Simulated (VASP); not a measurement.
# HgPt (P4/mmm) in VASP: single point with r2SCAN

Aim: the single point of HgPt with r2SCAN.

All numbers are computed with VASP 6.6.1; they aren't measurements. Logs are shortened: lines on timing, memory, paths and dates and some standing lists are left out, and cuts for length are marked.

### 1 The cell of the first run

It takes space group P4/mmm (No. 123, tetragonal). The conventional cell has a = 2.971 Å, b = 2.971 Å, c = 3.768 Å, α = 90.00°, β = 90.00°, γ = 90.00°. Hg (site symmetry 4/mmm) has 8 Pt at 2.82 Å and 6 Hg at 2.97 to 3.77 Å within 3.8 Å. Within 3.8 Å of Pt (site symmetry 4/mmm) lie 8 Hg at 2.82 Å and 6 Pt at 2.97 to 3.77 Å.

### 2 Single point, r2SCAN (strain +0.000 along x and y, -0.015 along z)

POSCAR

```
HgPt
1.0
    2.9710000000      0.0000000000      0.0000000000
    0.0000000000      2.9710000000      0.0000000000
    0.0000000000      0.0000000000      3.7676250000
Hg Pt
1 1
Direct
    0.0000000000      0.0000000000      0.0000000000
    0.5000000000      0.5000000000      0.5000000000
```

INCAR.step1

```
SYSTEM = HgPt
PREC = Accurate ; ENCUT = 630
ISMEAR = 0 ; SIGMA = 0.15
LREAL = .False. ; LASPH = .True.
NELM = 120 ; NBANDS = 26
GGA = PE ; ALGO = Normal
EDIFF = 1E-5 ; LWAVE = .True.
LCHARG = .False. ; GGA_COMPAT = .False.
```

INCAR.step2

```
SYSTEM = HgPt
PREC = Accurate ; ENCUT = 630
EDIFF = 1E-6 ; ISMEAR = 0
SIGMA = 0.15 ; LREAL = .False.
LASPH = .True. ; NELM = 120
ALGO = Normal ; ISIF = 2
LWAVE = .False. ; LCHARG = .False.
METAGGA = R2SCAN ; LMIXTAU = .True.
NBANDS = 26 ; ISTART = 1
GGA_COMPAT = .False.
```

KPOINTS

```
regular mesh
0
Gamma
  16 16 12
  0 0 0
```

Potentials or basis: VASP PAW PBE potentials, release 64 (Hg_sv_GW, Pt_sv_GW).

Launch:

```console
$ cat potpaw_PBE.64/Hg_sv_GW/POTCAR potpaw_PBE.64/Pt_sv_GW/POTCAR > POTCAR
$ cp INCAR.step1 INCAR
$ mpirun -np 1 vasp_std > vasp.out
$ cp INCAR.step2 INCAR
$ mpirun -np 1 vasp_std > vasp.out
```

OUTCAR:

```text
SYSTEM = HgPt
   PREC = Accurate
   ENCUT = 630
   EDIFF = 1E-6
   ISMEAR = 0
   LREAL = .False.
   LASPH = .True.
   NELM = 120
   ISIF = 2
   METAGGA = R2SCAN
   ISTART = 1

 ion  position               nearest neighbor table
   1  0.000  0.000  0.000-   2 2.82   2 2.82   2 2.82   2 2.82   2 2.82   2 2.82   2 2.82   2 2.82

   2  0.500  0.500  0.500-   1 2.82   1 2.82   1 2.82   1 2.82   1 2.82   1 2.82   1 2.82   1 2.82

  LATTYP: Found a simple tetragonal cell.
 ALAT       =     2.9710000000
 C/A-ratio  =     1.2681336250

  Lattice vectors:

 A1 = (   2.9710000000,   0.0000000000,   0.0000000000)
 A2 = (   0.0000000000,   2.9710000000,   0.0000000000)
 A3 = (   0.0000000000,   0.0000000000,   3.7676250000)

Analysis of symmetry for initial positions (statically):
=====================================================================
 Subroutine PRICEL returns:
 Original cell was already a primitive cell.

 Routine SETGRP: Setting up the symmetry group for a
 simple tetragonal supercell.

 Subroutine GETGRP returns: Found 16 space group operations
 (whereof 16 operations were pure point group operations)
 out of a pool of 16 trial point group operations.

The static configuration has the point symmetry D_4h.

Analysis of symmetry for dynamics (positions and initial velocities):
=====================================================================
 Subroutine PRICEL returns:
 Original cell was already a primitive cell.

 Routine SETGRP: Setting up the symmetry group for a
 simple tetragonal supercell.

 Subroutine GETGRP returns: Found 16 space group operations
 (whereof 16 operations were pure point group operations)
 out of a pool of 16 trial point group operations.

The dynamic configuration has the point symmetry D_4h.

 Subroutine INISYM returns: Found 16 space group operations
 (whereof 16 operations are pure point group operations),
 and found     1 'primitive' translations

----------------------------------------------------------------------------------------

                                     Primitive cell

  volume of cell :      33.2562

  direct lattice vectors                    reciprocal lattice vectors
     2.971000000  0.000000000  0.000000000     0.336587008  0.000000000  0.000000000
     0.000000000  2.971000000  0.000000000     0.000000000  0.336587008  0.000000000
     0.000000000  0.000000000  3.767625000     0.000000000  0.000000000  0.265419196

  length of vectors
     2.971000000  2.971000000  3.767625000     0.336587008  0.336587008  0.265419196

  position of ions in fractional coordinates (direct lattice)
     0.000000000  0.000000000  0.000000000
     0.500000000  0.500000000  0.500000000

  ion indices of the primitive-cell ions
   primitive index   ion index
                 1           1
                 2           2

----------------------------------------------------------------------------------------

 KPOINTS: regular mesh

Automatic generation of k-mesh.
 Grid dimensions read from file:
 generate k-points for:   16   16   12

 Generating k-lattice:

  Cartesian coordinates                     Fractional coordinates (reciprocal lattice)
     0.021036688  0.000000000  0.000000000     0.062500000  0.000000000  0.000000000
     0.000000000  0.021036688  0.000000000     0.000000000  0.062500000  0.000000000
     0.000000000  0.000000000  0.022118266     0.000000000  0.000000000  0.083333333

  Length of vectors
     0.021036688  0.021036688  0.022118266

  Shift w.r.t. Gamma in fractional coordinates (k-lattice)
     0.000000000  0.000000000  0.000000000

 Subroutine IBZKPT returns following result:
 ===========================================

 Found    315 irreducible k-points:

 Following reciprocal coordinates:
            Coordinates               Weight
  0.000000  0.000000  0.000000      1.000000
  0.062500  0.000000  0.000000      4.000000
  0.125000  0.000000  0.000000      4.000000
  0.187500  0.000000  0.000000      4.000000
  0.250000  0.000000  0.000000      4.000000
  0.312500  0.000000  0.000000      4.000000
[... 16 lines left out ...]
  0.437500  0.125000  0.000000      8.000000
  0.500000  0.125000  0.000000      4.000000
 [... further k-points ...]
   k-points           NKPTS =    315   k-points in BZ     NKDIM =    315   number of bands    NBANDS=     26
   number of dos      NEDOS =    301   number of ions     NIONS =      2
   total plane-waves  NPLWV =  18432
   dimension x,y,z NGX =    24 NGY =   24 NGZ =   32
   dimension x,y,z NGXF=    48 NGYF=   48 NGZF=   64
   ions per type =               1   1
   NGX,Y,Z   is equivalent  to a cutoff of  13.43, 13.43, 14.12 a.u.
   NGXF,Y,Z  is equivalent  to a cutoff of  26.86, 26.86, 28.24 a.u.
 SYSTEM =  HgPt
   PREC   = accura    normal or accurate (medium, high low for compatibility)
   ISTART =      1    job   : 0-new  1-cont  2-samecut
   ICHARG =      0    charge: 1-file 2-atom 10-const
   ISPIN  =      1    spin polarized calculation?
   LNONCOLLINEAR =      F non collinear calculations
   LSORBIT =      F    spin-orbit coupling
   LASPH  =      T    aspherical Exc in radial PAW
   ENCUT  =  630.0 eV  46.30 Ry    6.80 a.u.   6.08  6.08  7.71*2*pi/ulx,y,z
   NELM   =    120;   NELMIN=  2; NELMDL=  0     # of ELM steps
   EDIFF  = 0.1E-05   stopping-criterion for ELM
   LREAL  =      F    real-space projection
   EDIFFG = 0.1E-04   stopping-criterion for IOM
   NSW    =      0    number of steps for IOM
   IBRION =     -1    ionic relax: 0-MD 1-quasi-New 2-CG
   NFREE  =      0    steps in history (QN), initial steepest desc. (CG)
   ISIF   =      2    stress and relaxation
   ISYM   =      2    0-nonsym 1-usesym 2-fastsym
   POTIM  = 0.5000    time-step for ionic-motion
   TEBEG  =    0.0;   TEEND  =   0.0 temperature during run
   PSTRESS=    0.0 pullay stress
   NELECT =      38.0000    total number of electrons
   NUPDOWN=      -1.0000    fix difference up-down
   EMIN   =  10.00;   EMAX   =-10.00  energy-range for DOS
   EFERMI =   0.00;   METHOD = LEGACY
   ISMEAR =     0;   SIGMA  =   0.15  broadening in eV -4-tet -1-fermi 0-gaus
   EFERMI_NEDOS =   21; number of points for ismear=-14 and -15
   IALGO  =     38    algorithm
   IMIX   =      4    mixing-type and parameters
     AMIX     =   0.40;   BMIX     =  1.00
     AMIX_MAG =   1.60;   BMIX_MAG =  1.00
  volume/ion in A,a.u.               =      16.63       112.21
  Fermi-wavevector in a.u.,A,eV,Ry     =   1.711506  3.234277 39.854894  2.929252
  Thomas-Fermi vector in A             =   2.789607
   LORBIT       =      0    0 simple, 1 ext, 2 COOP (PROOUT), +10 PAW based schemes
   METAGGA = R2SCAN    functional components
   LHFCALC =     F    Hartree Fock is set to
   AEXX    =    0.0000 exact exchange contribution
   IVDW    =     0    specifies the selected vdW correction
   LEPSILON=     F    determine dielectric tensor
   LRPA    =     F    only Hartree local field effects (RPA)
 non-spin polarized calculation
 Gauss-broadening in eV      SIGMA  =   0.15
  energy-cutoff  :      630.00
  volume of cell :       33.26
 maximum number of plane-waves:      1224
   NGX = 13   NGY = 13   NGZ = 15

 number of electron      38.0000008 magnetization

 Free energy of the ion-electron system (eV)
  ---------------------------------------------------
  ext. energy  EPLUGINS =         0.00000000
  ---------------------------------------------------
  free energy    TOTEN  =      -100.65586676 eV

  energy without entropy =     -100.65004038  energy(sigma->0) =     -100.65295357

 E-fermi :   9.6961     XC(G=0): -14.5242

 val. band max:        9.6859477603   @ k =   0.4375   0.1250   0.5000
 cond. band min:       9.7030656789   @ k =   0.3750   0.3125   0.3333
 fundamental gap:      0.0171179186
 Fermi energy:         9.6960941704

 k-point     1 :       0.0000    0.0000    0.0000
  band No.  band energies     occupation
      1    -108.2172      2.00000
      2     -90.5146      2.00000
      3     -55.9543      2.00000
      4     -55.9543      2.00000
      5     -55.9493      2.00000
      6     -44.1829      2.00000
[... 18 lines left out ...]
     25      26.3246      0.00000
     26      27.8273      0.00000

 k-point     2 :       0.0625    0.0000    0.0000
  band No.  band energies     occupation
      1    -108.2171      2.00000
      2     -90.5144      2.00000
      3     -55.9565      2.00000
      4     -55.9541      2.00000
      5     -55.9490      2.00000
      6     -44.1826      2.00000
[... 18 lines left out ...]
     25      26.5686      0.00000
     26      27.5059      0.00000

 k-point     3 :       0.1250    0.0000    0.0000
  band No.  band energies     occupation
      1    -108.2169      2.00000
      2     -90.5139      2.00000
      3     -55.9629      2.00000
      4     -55.9536      2.00000
      5     -55.9484      2.00000
      6     -44.1816      2.00000
[... 18 lines left out ...]
     25      26.4681      0.00000
     26      27.2109      0.00000

 k-point     4 :       0.1875    0.0000    0.0000
  band No.  band energies     occupation
      1    -108.2166      2.00000
      2     -90.5131      2.00000
      3     -55.9724      2.00000
      4     -55.9529      2.00000
      5     -55.9475      2.00000
      6     -44.1801      2.00000
[... 18 lines left out ...]
     25      25.5484      0.00000
     26      27.1250      0.00000
[... 496 lines left out ...]
      1    -108.2154      2.00000
      2     -90.5099      2.00000
      3     -56.0037      2.00000
      4     -55.9590      2.00000
      5     -55.9437      2.00000
      6     -44.2142      2.00000
[... 18 lines left out ...]
     25      23.7610      0.00000
     26      25.1917      0.00000

 k-point    23 :       0.4375    0.1250    0.0000
  band No.  band energies     occupation
      1    -108.2152      2.00000
      2     -90.5093      2.00000
      3     -56.0101      2.00000
      4     -55.9585      2.00000
      5     -55.9431      2.00000
      6     -44.2280      2.00000
[... 18 lines left out ...]
     25      22.4693      0.00000
     26      24.3959      0.00000

 k-point    24 :       0.5000    0.1250    0.0000
  band No.  band energies     occupation
      1    -108.2152      2.00000
      2     -90.5092      2.00000
      3     -56.0123      2.00000
      4     -55.9583      2.00000
      5     -55.9429      2.00000
      6     -44.2329      2.00000
[... 18 lines left out ...]
     25      22.8811      0.00000
     26      23.9676      0.00000

 [... further k-points ...]
[... 5 lines left out ...]
  --------------------------------------------------------------------------------------
  -------------------------------------------------------------------------------------
  Total        2.0364684      2.0364684      2.4042031      0.0000000      0.0000000      0.0000000
  in kB       98.1104516     98.1104516    115.8267195      0.0000000      0.0000000      0.0000000
  external PRESSURE =     104.0158743 kB  Pullay stress =       0.0000000 kB

 VOLUME and BASIS-vectors are now :
 -----------------------------------------------------------------------------
  energy-cutoff  :      630.00
  volume of cell :       33.26
      direct lattice vectors                 reciprocal lattice vectors
     2.971000000  0.000000000  0.000000000     0.336587008  0.000000000  0.000000000
     0.000000000  2.971000000  0.000000000     0.000000000  0.336587008  0.000000000
     0.000000000  0.000000000  3.767625000     0.000000000  0.000000000  0.265419196

 POSITION                                       TOTAL-FORCE (eV/Angst)
 -----------------------------------------------------------------------------------
      0.00000      0.00000      0.00000         0.000000      0.000000      0.000000
      1.48550      1.48550      1.88381         0.000000      0.000000      0.000000
 -----------------------------------------------------------------------------------
    total drift:                                0.000000      0.000000     -0.000000

  FREE ENERGIE OF THE ION-ELECTRON SYSTEM (eV)
  ---------------------------------------------------
  free  energy   TOTEN  =      -100.6558667620 eV

  energy  without entropy=     -100.6500403769  energy(sigma->0) =     -100.65295357
```

It took 10 min on 1 thread of Intel Xeon Platinum 8488C (Sapphire Rapids), shared host; peak memory 0.51 GiB.

What came out:

| Property | Result |
| --- | --- |
| Free energy | -100.6559 eV |
| Pressure | 10.4 GPa |
| Band gap on the k mesh | zero (bands 19 and 20 overlap by 4.27 eV) |

Caveat: the cell differs from its parent crystal (strain +0.000 along x and y, -0.015 along z); the cell stands under pressure; the PAW data sets were made with another functional, which shifts forces and pressure a little; spin-orbit coupling is left out, which moves the levels of the heavy elements.
